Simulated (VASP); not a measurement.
# NbTe2 (P-3m1) in VASP: a series of runs, part 2 of 2

VASP 6.6.1.

**3. Relaxation of cell and atoms, PBEsol**

This run uses another cell than the first one, of 28.56 Å³/atom.

File INCAR:

```
ALGO     = Normal         # electronic algorithm
EDIFF    = 1E-6           # SCF threshold, eV
EDIFFG   = -0.01          # ionic threshold
ENCUT    = 600            # plane-wave cutoff, eV
GGA      = PS             # functional
IBRION   = 2              # ionic algorithm
ISIF     = 3              # what is computed and relaxed
ISMEAR   = -1             # smearing method
LASPH    = T              # aspherical terms in the spheres
LCHARG   = F              # write CHGCAR
LREAL    = F              # projectors in reciprocal space
LWAVE    = F              # write WAVECAR
NELM     = 60             # most SCF steps
NSW      = 80             # ionic steps
PREC     = Accurate       # precision mode
SIGMA    = 0.1            # smearing width, eV
```

File KPOINTS:

```
k-points
0
Gamma
  10 10 4
```

File POSCAR:

```
NbTe2
1.0
    3.7204640000      0.0000000000      0.0000000000
   -1.8602320000      3.2220160000      0.0000000000
    0.0000000000      0.0000000000      7.1482660000
Nb Te
1 2
Direct
    0.0000000000      0.0000000000      0.0000000000
    0.6666666667      0.3333333333      0.7456320000
    0.3333333333      0.6666666667      0.2543680000
```

Potentials or basis: VASP PAW PBE potentials, release 64 (Nb_sv, Te).

On the command line:

```sh
> cat potpaw_PBE.64/Nb_sv/POTCAR potpaw_PBE.64/Te/POTCAR > POTCAR
> mpirun -np 1 vasp_std > vasp.out
```

OUTCAR:

```text
EDIFF = 1E-6
   EDIFFG = -0.01
   ENCUT = 600
   GGA = PS
   IBRION = 2
   ISIF = 3
   ISMEAR = -1
   LASPH = T
   LREAL = F
   NELM = 60
   NSW = 80
   PREC = Accurate

 ion  position               nearest neighbor table
   1  0.000  0.000  0.000-   3 2.81   2 2.81   3 2.81   2 2.81   2 2.81   3 2.81
   2  0.667  0.333  0.746-   1 2.81   1 2.81   1 2.81
   3  0.333  0.667  0.254-   1 2.81   1 2.81   1 2.81

  LATTYP: Found a hexagonal cell.
 ALAT       =     3.7204640000
 C/A-ratio  =     1.9213372311

  Lattice vectors:

 A1 = (   3.7204640000,   0.0000000000,   0.0000000000)
 A2 = (  -1.8602320000,   3.2220160000,   0.0000000000)
 A3 = (   0.0000000000,   0.0000000000,   7.1482660000)

Analysis of symmetry for initial positions (statically):
=====================================================================
 Subroutine PRICEL returns:
 Original cell was already a primitive cell.

 Routine SETGRP: Setting up the symmetry group for a
 hexagonal supercell.

 Subroutine GETGRP returns: Found 12 space group operations
 (whereof 12 operations were pure point group operations)
 out of a pool of 24 trial point group operations.

The static configuration has the point symmetry D_3d.

Analysis of symmetry for dynamics (positions and initial velocities):
=====================================================================
 Subroutine PRICEL returns:
 Original cell was already a primitive cell.

 Routine SETGRP: Setting up the symmetry group for a
 hexagonal supercell.

 Subroutine GETGRP returns: Found 12 space group operations
 (whereof 12 operations were pure point group operations)
 out of a pool of 24 trial point group operations.

The dynamic configuration has the point symmetry D_3d.

 Subroutine INISYM returns: Found 12 space group operations
 (whereof 12 operations are pure point group operations),
 and found     1 'primitive' translations

----------------------------------------------------------------------------------------

                                     Primitive cell

  volume of cell :      85.6891

  direct lattice vectors                    reciprocal lattice vectors
     3.720464000  0.000000000  0.000000000     0.268783679  0.155182345  0.000000000
    -1.860232000  3.222016000  0.000000000     0.000000000  0.310364691  0.000000000
[... 110 lines left out ...]
  Thomas-Fermi vector in A             =   2.221913
   LORBIT       =      0    0 simple, 1 ext, 2 COOP (PROOUT), +10 PAW based schemes
   GGA     = PS    functional components
   LHFCALC =     F    Hartree Fock is set to
   AEXX    =    0.0000 exact exchange contribution
   IVDW    =     0    specifies the selected vdW correction
   LEPSILON=     F    determine dielectric tensor
   LRPA    =     F    only Hartree local field effects (RPA)
 conjugate gradient relaxation of ions
 non-spin polarized calculation
  energy-cutoff  :      600.00
  volume of cell :       85.69
 maximum number of plane-waves:      2915
 NGX is ok and might be reduce to    30
   NGX = 15   NGY = 15   NGZ = 29

--------------------------------------- Ionic step        1  -------------------------------------------

 number of electron      24.9999998 magnetization

 Free energy of the ion-electron system (eV)
  ---------------------------------------------------
  ext. energy  EPLUGINS =         0.00000000
  ---------------------------------------------------
  free energy    TOTEN  =       -19.27432071 eV

  energy without entropy =      -19.20597265  energy(sigma->0) =      -19.24014668

 E-fermi :   6.9305     XC(G=0):  -9.9293

 val. band max:        6.9223536664   @ k =   0.4000   0.1000   0.0000
 cond. band min:       6.9309523198   @ k =   0.0000   0.0000   0.5000
 fundamental gap:      0.0085986534
 Fermi energy:         6.9304764023

 k-point     1 :       0.0000    0.0000    0.0000
  band No.  band energies     occupation
      1     -48.4122      2.00000
      2     -24.4833      2.00000
      3     -24.4833      2.00000
      4     -24.4516      2.00000
      5      -5.5793      2.00000
      6      -4.4452      2.00000
[... 551 lines left out ...]
  FREE ENERGIE OF THE ION-ELECTRON SYSTEM (eV)
  ---------------------------------------------------
  free  energy   TOTEN  =       -19.3176225559 eV

  energy  without entropy=      -19.2514605066  energy(sigma->0) =      -19.28454153

[... ionic steps 4 to 11 ...]

--------------------------------------- Ionic step       12  -------------------------------------------

 number of electron      25.0000002 magnetization

------------------------ aborting loop because EDIFF is reached ----------------------------------------
[... 69 lines left out ...]
--------------------------------------- Ionic step       14  -------------------------------------------

 number of electron      25.0000002 magnetization

 Free energy of the ion-electron system (eV)
  ---------------------------------------------------
  ext. energy  EPLUGINS =         0.00000000
  ---------------------------------------------------
  free energy    TOTEN  =       -19.35762494 eV

  energy without entropy =      -19.28881566  energy(sigma->0) =      -19.32322030

 E-fermi :   8.3527     XC(G=0): -10.5269

 val. band max:        8.3506846256   @ k =   0.4000   0.1000   0.0000
 cond. band min:       8.3628728491   @ k =   0.4000   0.1000   0.2500
 fundamental gap:      0.0121882235
 Fermi energy:         8.3526951934

 k-point     1 :       0.0000    0.0000    0.0000
  band No.  band energies     occupation
      1     -46.8870      2.00000
      2     -22.9813      2.00000
      3     -22.9534      2.00000
      4     -22.9534      2.00000
      5      -4.6965      2.00000
      6      -3.1845      2.00000
[... 477 lines left out ...]
  FREE ENERGIE OF THE ION-ELECTRON SYSTEM (eV)
  ---------------------------------------------------
  free  energy   TOTEN  =       -19.3576249419 eV

  energy  without entropy=      -19.2888156566  energy(sigma->0) =      -19.32322030

 reached required accuracy - stopping structural energy minimisation
```

OSZICAR:

```text
N       E                     dE             d eps       ncg     rms          rms(c)
DAV:   1     0.201782318080E+03    0.20178E+03   -0.12183E+04  1600   0.151E+03
DAV:   2    -0.728728504667E+01   -0.20907E+03   -0.20719E+03  2152   0.415E+02
DAV:   3    -0.196235049927E+02   -0.12336E+02   -0.12209E+02  2808   0.819E+01
[... 134 lines left out ...]
       N       E                     dE             d eps       ncg     rms          rms(c)
DAV:   1    -0.193576376912E+02   -0.31434E-05   -0.95535E-04  1744   0.315E-01    0.357E-02
DAV:   2    -0.193576281957E+02    0.94955E-05   -0.64811E-05  2232   0.777E-02    0.140E-02
DAV:   3    -0.193576252071E+02    0.29886E-05   -0.12473E-05  2112   0.206E-02    0.101E-02
DAV:   4    -0.193576249419E+02    0.26517E-06   -0.45390E-06  1512   0.182E-02
  14 F= -.19357625E+02 E0= -.19323220E+02  d E =-.709952E-03
```

Wall time 10 min (1 thread of Intel Xeon Platinum 8488C (Sapphire Rapids), shared host); peak memory 0.29 GiB.

Results:

```yaml
Free_energy: -19.3576 eV
Relaxed_volume: 25.59 Å³/atom
Relaxed_cell: a = 3.626 Å, b = 3.626 Å, c = 6.743 Å, α = 90.00°, β = 90.00°, γ = 120.00°
Space_group_after_relaxing_to_0.1_Å: P-3m1 (No. 164)
Energy_gained_by_relaxing: 27.8 meV/atom
Ionic_steps: 14
Pressure_after_relaxing: 0.0 GPa
Largest_force_after_relaxing: 0.009 eV/Å
Band_gap_on_the_k_mesh: zero (an odd number of electrons rules out a gap without spin polarisation)
```

Forces on the atoms (eV/Å):
```
Nb   0.000  0.000  0.000
Te   0.000  0.000 -0.009
Te   0.000  0.000  0.009
```

The path:
```csv
step,energy change (eV),largest force (eV/Å),pressure (GPa),volume (Å³)
1,0.0000,0.1361,-3.39,85.69
2,0.0037,0.9835,4.33,78.40
3,-0.0433,0.3837,0.05,82.00
4,-0.0588,0.2091,-0.04,81.19
5,-0.0618,0.0900,-0.09,80.63
6,-0.0638,0.0883,-0.07,80.38
7,-0.0693,0.0851,-0.03,79.65
8,-0.0783,0.0773,0.12,78.18
9,-0.0801,0.0446,0.74,75.20
10,-0.0826,0.0794,0.46,76.59
11,-0.0817,0.1195,-0.76,77.12
12,-0.0833,0.0003,-0.04,76.80
13,-0.0833,0.0012,-0.04,76.80
14,-0.0833,0.0092,0.01,76.78
```

Final structure:
```
CELL_PARAMETERS angstrom
3.62596 0.00000 0.00000
-1.81298 3.14017 0.00000
0.00000 0.00000 6.74301
ATOMIC_POSITIONS crystal
Nb 0.00000 0.00000 0.00000
Te 0.66667 0.33333 0.72803
Te 0.33333 0.66667 0.27197
```

Levels at points of the mesh, in eV from the Fermi level:
```csv
k point,band 10,band 11,band 12,band 13,band 14,band 15,band 16
"(0.00, 0.00, 0.00)",-0.74,-0.21,0.03,0.03,1.22,1.22,3.48
"(0.50, 0.00, 0.00)",-2.91,-2.40,-1.01,-0.85,1.58,1.84,2.92
"(0.00, 0.00, 0.50)",-2.10,0.02,0.02,0.58,0.90,0.90,4.03
"(0.50, 0.00, 0.50)",-2.64,-1.42,-1.27,-0.42,1.58,2.10,3.03
```

Caveat: the PAW data sets were made with another functional, which shifts forces and pressure a little; spin-orbit coupling is left out, which moves the levels of the heavy elements; this functional lacks dispersion, which binds the layers, so the pressure and a relaxed spacing across them are unreliable.

**4. Relaxation of cell and atoms, BLYP+D3(BJ)**

This run uses another cell than the first one, of 28.56 Å³/atom.

File INCAR:

```
SYSTEM = NbTe2
PREC     = Accurate       ! precision mode
ENCUT    = 600            ! plane-wave cutoff, eV
EDIFF    = 1E-6           ! SCF threshold, eV
ISMEAR   = -1             ! smearing method
SIGMA    = 0.1            ! smearing width, eV
LREAL    = .FALSE.        ! projectors in reciprocal space
LASPH    = .TRUE.         ! aspherical terms in the spheres
NELM     = 100            ! most SCF steps
ALGO     = Normal         ! electronic algorithm
ISIF     = 3              ! what is computed and relaxed
LWAVE    = .FALSE.        ! write WAVECAR
LCHARG   = .FALSE.        ! write CHGCAR
GGA      = B5             ! functional
ALDAX    = 1.0          
AGGAX    = 1.0          
AGGAC    = 1.0          
ALDAC    = 0.0          
IVDW     = 12             ! dispersion correction
VDW_S6   = 1.0          
VDW_S8   = 2.6996       
VDW_A1   = 0.4298       
VDW_A2   = 4.2359       
IBRION   = 2              ! ionic algorithm
NSW      = 80             ! ionic steps
EDIFFG   = -0.01          ! ionic threshold
```

File KPOINTS:

```
regular mesh
0
G
  10 10 4
  0 0 0
```

POSCAR is that of step 3.

On the command line:

```sh
> cat potpaw_PBE.64/Nb_sv/POTCAR potpaw_PBE.64/Te/POTCAR > POTCAR
> mpirun -np 1 vasp_std > vasp.out
```

Run time: 11 min. Hardware: 1 thread of Intel Xeon Platinum 8488C (Sapphire Rapids), shared host; peak memory 0.3 GiB.

Results (log left out):

- Free energy: -18.8207 eV
- Relaxed volume: 25.49 Å³/atom
- Relaxed cell: a = 3.681 Å, b = 3.681 Å, c = 6.517 Å, α = 90.00°, β = 90.00°, γ = 120.00°
- Space group after relaxing (to 0.1 Å): P-3m1 (No. 164)
- Energy gained by relaxing: 47.9 meV/atom
- Ionic steps: 12
- Pressure after relaxing: 0.0 GPa
- Largest force after relaxing: 0.010 eV/Å
- Band gap on the k mesh: zero (an odd number of electrons rules out a gap without spin polarisation)
- Dispersion energy per atom: -1.311 eV

Forces in eV/Å, atoms in the order of the input:
```
Nb   0.000  0.000  0.000
Te   0.000  0.000  0.010
Te   0.000  0.000 -0.010
```

Stress tensor (GPa, compression positive):
```
 0.03  0.00  0.00
 0.00  0.03  0.00
 0.00  0.00 -0.04
```

The path:
```
step  energy change (eV)  largest force (eV/Å)  pressure (GPa)  volume (Å³)
   1              0.0000                0.3282           -1.88        85.69
   2             -0.0271                0.7622            1.23        81.59
   3             -0.0274                0.7211            0.92        81.96
   4             -0.0537                0.5885            0.82        80.91
   5             -0.0978                0.1749            0.74        77.84
   6             -0.0999                0.0369            0.79        76.90
   7             -0.1252                0.1135           -0.35        77.26
   8             -0.1336                0.2478           -1.31        77.57
   9             -0.1391                0.1533            1.03        75.59
  10             -0.1436                0.0062            0.07        76.37
  11             -0.1436                0.0108            0.04        76.40
  12             -0.1437                0.0096            0.01        76.47
```

Final structure:
```
CELL_PARAMETERS angstrom
3.68094 0.00000 0.00000
-1.84047 3.18779 0.00000
0.00000 0.00000 6.51661
ATOMIC_POSITIONS crystal
Nb 0.00000 0.00000 0.00000
Te 0.66667 0.33333 0.71997
Te 0.33333 0.66667 0.28003
```

Levels at points of the mesh, in eV from the Fermi level:
```csv
k point,band 9,band 10,band 11,band 12,band 13,band 14,band 15,band 16
"(0.00, 0.00, 0.00)",-2.29,-0.56,-0.04,-0.04,0.20,0.96,0.96,3.08
"(0.50, 0.00, 0.00)",-3.26,-2.94,-2.43,-1.30,-0.75,1.34,1.80,2.80
"(0.00, 0.00, 0.50)",-2.20,-2.20,-0.06,-0.06,0.49,0.49,0.73,3.81
"(0.50, 0.00, 0.50)",-3.45,-2.78,-1.28,-1.08,-0.48,1.34,1.90,2.70
```

Caveat: the PAW data sets were made with another functional, which shifts forces and pressure a little; spin-orbit coupling is left out, which moves the levels of the heavy elements.

**5. Relaxation of cell and atoms, PBEsol+D3(BJ)**

This run uses another cell than the first one, of 28.56 Å³/atom.

File INCAR:

```
SYSTEM = NbTe2
PREC = Accurate
ENCUT = 600
EDIFF = 1E-7
ISMEAR = -1
SIGMA = 0.1
LREAL = .FALSE.
LASPH = .TRUE.
NELM = 80
ALGO = Normal
ISIF = 3
LWAVE = .FALSE.
LCHARG = .FALSE.
GGA = PS
IVDW = 12
IBRION = 2
NSW = 80
EDIFFG = -0.01
```

KPOINTS is that of step 4.

POSCAR is that of step 4.

On the command line:

```sh
> cat potpaw_PBE.64/Nb_sv/POTCAR potpaw_PBE.64/Te/POTCAR > POTCAR
> mpirun -np 1 vasp_std > vasp.out
```

Run time: 16 min. Hardware: 1 thread of Intel Xeon Platinum 8488C (Sapphire Rapids), shared host; peak memory 0.3 GiB.

It converged, with:

* Free energy: -21.0388 eV
* Relaxed volume: 23.59 Å³/atom
* Relaxed cell: a = 3.572 Å, b = 3.572 Å, c = 6.405 Å, α = 90.00°, β = 90.00°, γ = 120.00°
* Space group after relaxing (to 0.1 Å): P-3m1 (No. 164)
* Energy gained by relaxing: 112.2 meV/atom
* Ionic steps: 16
* Pressure after relaxing: 0.0 GPa
* Largest force after relaxing: 0.006 eV/Å
* Band gap on the k mesh: zero (an odd number of electrons rules out a gap without spin polarisation)
* Dispersion energy per atom: -0.582 eV

Forces in eV/Å, atoms in the order of the input:
```
Nb   0.000  0.000  0.000
Te   0.000  0.000  0.006
Te   0.000  0.000 -0.006
```

The path:
```
step  energy change (eV)  largest force (eV/Å)  pressure (GPa)  volume (Å³)
   1              0.0000                0.1206           -6.13        85.69
   2              0.0325                2.1512            9.16        72.83
   3             -0.1372                0.8547           -0.10        79.23
   4             -0.1975                0.5629           -0.14        77.41
   5             -0.2214                0.2630           -0.06        75.51
   6             -0.2480                0.2035           -0.39        74.92
   7             -0.3117                0.0268           -1.13        73.11
   8             -0.2399                0.6820            0.04        69.13
   9             -0.3275                0.0772           -0.77        72.32
  10             -0.3292                0.1579           -0.70        70.84
  11             -0.3346                0.0060           -0.78        71.65
  12             -0.3349                0.0302           -0.78        71.50
  13             -0.3125                0.3154            3.48        68.45
  14             -0.3363                0.0381           -0.01        70.91
  15             -0.3365                0.0301           -0.01        70.71
  16             -0.3366                0.0059           -0.01        70.78
```

Final structure:
```xyz
3
Lattice="3.5722 0.0000 0.0000 -1.7861 3.0936 0.0000 0.0000 0.0000 6.4049" Properties=species:S:1:pos:R:3 pbc="T T T"
Nb   -1.7861    3.0936    0.0000
Te    1.7861    1.0312    4.5727
Te    0.0000    2.0624    1.8322
```

Levels at points of the mesh, in eV from the Fermi level:
```tsv
k point	band 10	band 11	band 12	band 13	band 14	band 15
(0.00, 0.00, 0.00)	-0.90	0.01	0.01	0.38	1.34	1.34
(0.50, 0.00, 0.00)	-3.18	-2.44	-1.35	-0.92	1.69	1.85
(0.00, 0.00, 0.50)	-2.13	-0.01	-0.01	0.74	0.74	0.83
(0.50, 0.00, 0.50)	-2.88	-1.64	-1.02	-0.29	1.69	2.25
```

Caveat: the volume moved by over 15 % at a fixed basis, so the end points are rough; the PAW data sets were made with another functional, which shifts forces and pressure a little; spin-orbit coupling is left out, which moves the levels of the heavy elements.

**6. The runs side by side**

| task | level | cell | cutoff (eV) | gap on the mesh (eV) | pressure (GPa) | relaxed volume (Å³/atom) | largest force (eV/Å) |
| --- | --- | --- | --- | --- | --- | --- | --- |
| single point | BLYP+D3(BJ) | a = 3.680, b = 3.680, c = 6.513 Å, angles 90.0, 90.0, 120.0°, 3 atoms, atomic positions A | 520 | none | 0.2 | - | 0.03 |
| relaxation of cell and atoms | PBEsol | relaxed from a = 3.720, b = 3.720, c = 7.148 Å, angles 90.0, 90.0, 120.0°, 3 atoms, atomic positions B | 600 | none | 0.0 | 25.59 | 0.01 |
| relaxation of cell and atoms | BLYP+D3(BJ) | relaxed from a = 3.720, b = 3.720, c = 7.148 Å, angles 90.0, 90.0, 120.0°, 3 atoms, atomic positions B | 600 | none | 0.0 | 25.49 | 0.01 |
| relaxation of cell and atoms | PBEsol+D3(BJ) | relaxed from a = 3.720, b = 3.720, c = 7.148 Å, angles 90.0, 90.0, 120.0°, 3 atoms, atomic positions B | 600 | none | 0.0 | 23.59 | 0.01 |

Alike in all rows: potentials or basis VASP PAW PBE potentials, release 64 (Nb_sv, Te); no spin polarisation; k mesh 10 × 10 × 4; smearing fermi-dirac 0.1 eV.

Caveats: the PAW data sets were made with another functional, which shifts forces and pressure a little; spin-orbit coupling is left out, which moves the levels of the heavy elements; this functional lacks dispersion, which binds the layers, so the pressure and a relaxed spacing across them are unreliable (at least some runs); the volume moved by over 15 % at a fixed basis, so the end points are rough (at least some runs).

Absolute energies hang on the potentials; compare differences alone.
